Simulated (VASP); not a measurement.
# Sr2Ir (Fm-3m) in VASP: single point with PBEsol

Aim: the single point of Sr2Ir with PBEsol.

All numbers are computed with VASP 6.6.1; they aren't measurements. Logs are shortened: lines on timing, memory, paths and dates and some standing lists are left out, and cuts for length are marked.

## 1. The cell of the first run

Symmetry: Fm-3m, No. 225, cubic system. Conventional cell: a = 7.224 Å, b = 7.224 Å, c = 7.224 Å, α = 90.00°, β = 90.00°, γ = 90.00°. Within 4.1 Å of Sr (site symmetry -43m) lie 4 Ir at 3.13 Å and 6 Sr at 3.61 Å. Ir (site symmetry m-3m) has 8 Sr at 3.13 Å within 4.1 Å.

## 2. Single point, PBEsol

INCAR

```
SYSTEM = Sr2Ir
PREC = Accurate
ENCUT = 520
EDIFF = 1E-6
ISMEAR = 0
SIGMA = 0.05
LREAL = .False.
LASPH = .True.
NELM = 80
ALGO = Normal
ISIF = 2
LWAVE = .False.
LCHARG = .False.
GGA = PS
NBANDS = 22
```

KPOINTS

```
regular mesh
0
Gamma
  8 8 8
  0 0 0
```

POSCAR

```
Sr2Ir
1.0
    0.0000000000      3.6122277800      3.6122277800
    3.6122277800      0.0000000000      3.6122277800
    3.6122277800      3.6122277800      0.0000000000
Sr Ir
2 1
Direct
    0.7500000000      0.7500000000      0.7500000000
    0.2500000000      0.2500000000      0.2500000000
    0.0000000000      0.0000000000      0.0000000000
```

Potentials or basis: VASP PAW PBE potentials, release 64 (Sr_sv, Ir).

Launch:

```console
$ cat potpaw_PBE.64/Sr_sv/POTCAR potpaw_PBE.64/Ir/POTCAR > POTCAR
$ mpirun -np 1 vasp_std > vasp.out
```

OUTCAR:

```text
SYSTEM = Sr2Ir
   PREC = Accurate
   ENCUT = 520
   EDIFF = 1E-6
   ISMEAR = 0
   LREAL = .False.
   LASPH = .True.
   NELM = 80
   ISIF = 2
   GGA = PS

 ion  position               nearest neighbor table
   1  0.750  0.750  0.750-   3 3.13   3 3.13   3 3.13   3 3.13   2 3.61   2 3.61   2 3.61   2 3.61
                             2 3.61   2 3.61
   2  0.250  0.250  0.250-   3 3.13   3 3.13   3 3.13   3 3.13   1 3.61   1 3.61   1 3.61   1 3.61
                             1 3.61   1 3.61
   3  0.000  0.000  0.000-   1 3.13   1 3.13   1 3.13   2 3.13   2 3.13   2 3.13   1 3.13   2 3.13

  LATTYP: Found a face centered cubic cell.
 ALAT       =     7.2244555600

  Lattice vectors:

 A1 = (   0.0000000000,   3.6122277800,   3.6122277800)
 A2 = (   3.6122277800,   0.0000000000,   3.6122277800)
 A3 = (   3.6122277800,   3.6122277800,   0.0000000000)

Analysis of symmetry for initial positions (statically):
=====================================================================
 Subroutine PRICEL returns:
 Original cell was already a primitive cell.

 Routine SETGRP: Setting up the symmetry group for a
 face centered cubic supercell.

 Subroutine GETGRP returns: Found 48 space group operations
 (whereof 48 operations were pure point group operations)
 out of a pool of 48 trial point group operations.

The static configuration has the point symmetry O_h .

Analysis of symmetry for dynamics (positions and initial velocities):
=====================================================================
 Subroutine PRICEL returns:
 Original cell was already a primitive cell.

 Routine SETGRP: Setting up the symmetry group for a
 face centered cubic supercell.

 Subroutine GETGRP returns: Found 48 space group operations
 (whereof 48 operations were pure point group operations)
 out of a pool of 48 trial point group operations.

The dynamic configuration has the point symmetry O_h .

 Subroutine INISYM returns: Found 48 space group operations
 (whereof 48 operations are pure point group operations),
 and found     1 'primitive' translations

----------------------------------------------------------------------------------------

                                     Primitive cell

  volume of cell :      94.2661

  direct lattice vectors                    reciprocal lattice vectors
     0.000000000  3.612227780  3.612227780    -0.138418735  0.138418735  0.138418735
     3.612227780  0.000000000  3.612227780     0.138418735 -0.138418735  0.138418735
     3.612227780  3.612227780  0.000000000     0.138418735  0.138418735 -0.138418735

  length of vectors
     5.108461517  5.108461517  5.108461517     0.239748282  0.239748282  0.239748282

  position of ions in fractional coordinates (direct lattice)
     0.750000000  0.750000000  0.750000000
     0.250000000  0.250000000  0.250000000
     0.000000000  0.000000000  0.000000000

  ion indices of the primitive-cell ions
   primitive index   ion index
                 1           1
                 2           2
                 3           3

----------------------------------------------------------------------------------------

 KPOINTS: regular mesh

Automatic generation of k-mesh.
 Grid dimensions read from file:
 generate k-points for:    8    8    8

 Generating k-lattice:

  Cartesian coordinates                     Fractional coordinates (reciprocal lattice)
    -0.017302342  0.017302342  0.017302342     0.125000000  0.000000000  0.000000000
     0.017302342 -0.017302342  0.017302342     0.000000000  0.125000000  0.000000000
     0.017302342  0.017302342 -0.017302342     0.000000000  0.000000000  0.125000000

  Length of vectors
     0.029968535  0.029968535  0.029968535

  Shift w.r.t. Gamma in fractional coordinates (k-lattice)
     0.000000000  0.000000000  0.000000000

 Subroutine IBZKPT returns following result:
 ===========================================

 Found     29 irreducible k-points:

 Following reciprocal coordinates:
            Coordinates               Weight
  0.000000  0.000000  0.000000      1.000000
  0.125000  0.000000  0.000000      8.000000
  0.250000  0.000000  0.000000      8.000000
  0.375000  0.000000  0.000000      8.000000
  0.500000  0.000000  0.000000      4.000000
  0.125000  0.125000  0.000000      6.000000
[... 16 lines left out ...]
  0.500000  0.250000  0.125000     48.000000
 -0.375000  0.250000  0.125000     24.000000
 [... further k-points ...]
   k-points           NKPTS =     29   k-points in BZ     NKDIM =     29   number of bands    NBANDS=     22
   number of dos      NEDOS =    301   number of ions     NIONS =      3
   total plane-waves  NPLWV =  64000
   dimension x,y,z NGX =    40 NGY =   40 NGZ =   40
   dimension x,y,z NGXF=    80 NGYF=   80 NGZF=   80
   ions per type =               2   1
   NGX,Y,Z   is equivalent  to a cutoff of  13.02, 13.02, 13.02 a.u.
   NGXF,Y,Z  is equivalent  to a cutoff of  26.03, 26.03, 26.03 a.u.
 SYSTEM =  Sr2Ir
   PREC   = accura    normal or accurate (medium, high low for compatibility)
   ISTART =      0    job   : 0-new  1-cont  2-samecut
   ICHARG =      2    charge: 1-file 2-atom 10-const
   ISPIN  =      1    spin polarized calculation?
   LNONCOLLINEAR =      F non collinear calculations
   LSORBIT =      F    spin-orbit coupling
   LASPH  =      T    aspherical Exc in radial PAW
   ENCUT  =  520.0 eV  38.22 Ry    6.18 a.u.   9.50  9.50  9.50*2*pi/ulx,y,z
   NELM   =     80;   NELMIN=  2; NELMDL= -5     # of ELM steps
   EDIFF  = 0.1E-05   stopping-criterion for ELM
   LREAL  =      F    real-space projection
   EDIFFG = 0.1E-04   stopping-criterion for IOM
   NSW    =      0    number of steps for IOM
   IBRION =     -1    ionic relax: 0-MD 1-quasi-New 2-CG
   NFREE  =      0    steps in history (QN), initial steepest desc. (CG)
   ISIF   =      2    stress and relaxation
   ISYM   =      2    0-nonsym 1-usesym 2-fastsym
   POTIM  = 0.5000    time-step for ionic-motion
   TEBEG  =    0.0;   TEEND  =   0.0 temperature during run
   PSTRESS=    0.0 pullay stress
   NELECT =      29.0000    total number of electrons
   NUPDOWN=      -1.0000    fix difference up-down
   EMIN   =  10.00;   EMAX   =-10.00  energy-range for DOS
   EFERMI =   0.00;   METHOD = LEGACY
   ISMEAR =     0;   SIGMA  =   0.05  broadening in eV -4-tet -1-fermi 0-gaus
   EFERMI_NEDOS =   21; number of points for ismear=-14 and -15
   IALGO  =     38    algorithm
   IMIX   =      4    mixing-type and parameters
     AMIX     =   0.40;   BMIX     =  1.00
     AMIX_MAG =   1.60;   BMIX_MAG =  1.00
  volume/ion in A,a.u.               =      31.42       212.05
  Fermi-wavevector in a.u.,A,eV,Ry     =   1.105153  2.088436 16.617652  1.221363
  Thomas-Fermi vector in A             =   2.241636
   LORBIT       =      0    0 simple, 1 ext, 2 COOP (PROOUT), +10 PAW based schemes
   GGA     = PS    functional components
   LHFCALC =     F    Hartree Fock is set to
   AEXX    =    0.0000 exact exchange contribution
   IVDW    =     0    specifies the selected vdW correction
   LEPSILON=     F    determine dielectric tensor
   LRPA    =     F    only Hartree local field effects (RPA)
 non-spin polarized calculation
 Gauss-broadening in eV      SIGMA  =   0.05
  energy-cutoff  :      520.00
  volume of cell :       94.27
 maximum number of plane-waves:      2637
 NGX is ok and might be reduce to    40
   NGX = 19   NGY = 19   NGZ = 19

 number of electron      29.0000000 magnetization

 Free energy of the ion-electron system (eV)
  ---------------------------------------------------
  ext. energy  EPLUGINS =         0.00000000
  ---------------------------------------------------
  free energy    TOTEN  =       -13.54675730 eV

  energy without entropy =      -13.54038484  energy(sigma->0) =      -13.54357107

 E-fermi :   2.7065     XC(G=0):  -9.2823

 val. band max:        2.6800538710   @ k =   0.3750   0.2500   0.1250
 cond. band min:       2.7169717668   @ k =  -0.2500   0.1250   0.0000
 fundamental gap:      0.0369178958
 Fermi energy:         2.7065008324

 k-point     1 :       0.0000    0.0000    0.0000
  band No.  band energies     occupation
      1     -32.2515      2.00000
      2     -32.1253      2.00000
      3     -14.5034      2.00000
      4     -14.5034      2.00000
      5     -14.5034      2.00000
      6     -14.0877      2.00000
[... 14 lines left out ...]
     21       9.7702      0.00000
     22       9.7702      0.00000

 k-point     2 :       0.1250    0.0000    0.0000
  band No.  band energies     occupation
      1     -32.2464      2.00000
      2     -32.1300      2.00000
      3     -14.4898      2.00000
      4     -14.4890      2.00000
      5     -14.4890      2.00000
      6     -14.1141      2.00000
[... 14 lines left out ...]
     21       8.9206      0.00000
     22       9.3197      0.00000

 k-point     3 :       0.2500    0.0000    0.0000
  band No.  band energies     occupation
      1     -32.2322      2.00000
      2     -32.1434      2.00000
      3     -14.4530      2.00000
      4     -14.4473      2.00000
      5     -14.4473      2.00000
      6     -14.1809      2.00000
[... 14 lines left out ...]
     21       8.4302      0.00000
     22       8.4507      0.00000

 k-point     4 :       0.3750    0.0000    0.0000
  band No.  band energies     occupation
      1     -32.2113      2.00000
      2     -32.1634      2.00000
      3     -14.4016      2.00000
      4     -14.3837      2.00000
      5     -14.3837      2.00000
      6     -14.2613      2.00000
[... 14 lines left out ...]
     21       7.5249      0.00000
     22       7.5249      0.00000

 k-point     5 :       0.5000    0.0000    0.0000
  band No.  band energies     occupation
      1     -32.1878      2.00000
      2     -32.1866      2.00000
      3     -14.3514      2.00000
      4     -14.3233      2.00000
      5     -14.3122      2.00000
      6     -14.3122      2.00000
[... 14 lines left out ...]
     21       6.9008      0.00000
     22       6.9008      0.00000

 k-point     6 :       0.1250    0.1250    0.0000
  band No.  band energies     occupation
      1     -32.2449      2.00000
      2     -32.1314      2.00000
      3     -14.5117      2.00000
      4     -14.5117      2.00000
      5     -14.4316      2.00000
      6     -14.1787      2.00000
[... 14 lines left out ...]
     21       8.9744      0.00000
     22       8.9900      0.00000

 k-point     7 :       0.2500    0.1250    0.0000
  band No.  band energies     occupation
      1     -32.2344      2.00000
      2     -32.1412      2.00000
      3     -14.5060      2.00000
      4     -14.5041      2.00000
      5     -14.3550      2.00000
      6     -14.2727      2.00000
[... 324 lines left out ...]
      6     -14.1177      2.00000
[... 14 lines left out ...]
     21       6.8391      0.00000
     22       7.8143      0.00000

 k-point    21 :       0.5000    0.5000    0.0000
  band No.  band energies     occupation
      1     -32.2067      2.00000
      2     -32.1663      2.00000
      3     -14.6722      2.00000
      4     -14.5591      2.00000
      5     -14.5591      2.00000
      6     -14.0462      2.00000
[... 14 lines left out ...]
     21       6.9883      0.00000
     22       6.9883      0.00000

 k-point    22 :       0.3750    0.2500    0.1250
  band No.  band energies     occupation
      1     -32.2230      2.00000
      2     -32.1519      2.00000
      3     -14.5441      2.00000
      4     -14.4597      2.00000
      5     -14.3795      2.00000
      6     -14.2616      2.00000
[... 14 lines left out ...]
     21       7.4283      0.00000
     22       7.9648      0.00000

 k-point    23 :       0.5000    0.2500    0.1250
  band No.  band energies     occupation
      1     -32.2062      2.00000
      2     -32.1679      2.00000
      3     -14.5538      2.00000
      4     -14.4692      2.00000
      5     -14.3928      2.00000
      6     -14.2282      2.00000
[... 14 lines left out ...]
     21       6.9745      0.00000
     22       7.6765      0.00000

 k-point    24 :      -0.3750    0.2500    0.1250
  band No.  band energies     occupation
      1     -32.1872      2.00000
      2     -32.1866      2.00000
      3     -14.5392      2.00000
      4     -14.5191      2.00000
      5     -14.3167      2.00000
      6     -14.3083      2.00000
[... 14 lines left out ...]
     21       6.9278      0.00000
     22       7.5979      0.00000

 [... further k-points ...]

------------------------ aborting loop because EDIFF is reached ----------------------------------------

  FORCE on cell =-STRESS in cart. coord.  units (eV):
  Direction    XX          YY          ZZ          XY          YZ          ZX
  --------------------------------------------------------------------------------------
  -------------------------------------------------------------------------------------
  Total       -0.8378588     -0.8378588     -0.8378588      0.0000000      0.0000000     -0.0000000
  in kB      -14.2405261    -14.2405261    -14.2405261      0.0000000      0.0000000     -0.0000000
  external PRESSURE =     -14.2405261 kB  Pullay stress =       0.0000000 kB

 VOLUME and BASIS-vectors are now :
 -----------------------------------------------------------------------------
  energy-cutoff  :      520.00
  volume of cell :       94.27
      direct lattice vectors                 reciprocal lattice vectors
     0.000000000  3.612227780  3.612227780    -0.138418735  0.138418735  0.138418735
     3.612227780  0.000000000  3.612227780     0.138418735 -0.138418735  0.138418735
     3.612227780  3.612227780  0.000000000     0.138418735  0.138418735 -0.138418735

 POSITION                                       TOTAL-FORCE (eV/Angst)
 -----------------------------------------------------------------------------------
      5.41834      5.41834      5.41834         0.000000      0.000000      0.000000
      1.80611      1.80611      1.80611        -0.000000     -0.000000     -0.000000
      0.00000      0.00000      0.00000         0.000000      0.000000     -0.000000
 -----------------------------------------------------------------------------------
    total drift:                               -0.000000     -0.000000      0.000000

  FREE ENERGIE OF THE ION-ELECTRON SYSTEM (eV)
  ---------------------------------------------------
  free  energy   TOTEN  =       -13.5467572964 eV

  energy  without entropy=      -13.5403848369  energy(sigma->0) =      -13.54357107
```

It took 58 s on 1 thread of AMD EPYC 7R13 (Zen 3), shared host; peak memory 0.23 GiB.

What came out:

```
Free energy            : -13.5468 eV
Pressure               : -1.4 GPa
Band gap on the k mesh : zero (an odd number of electrons rules out a gap without spin polarisation)
```

Caveat: the PAW data sets were made with another functional, which shifts forces and pressure a little; spin-orbit coupling is left out, which moves the levels of the heavy elements.
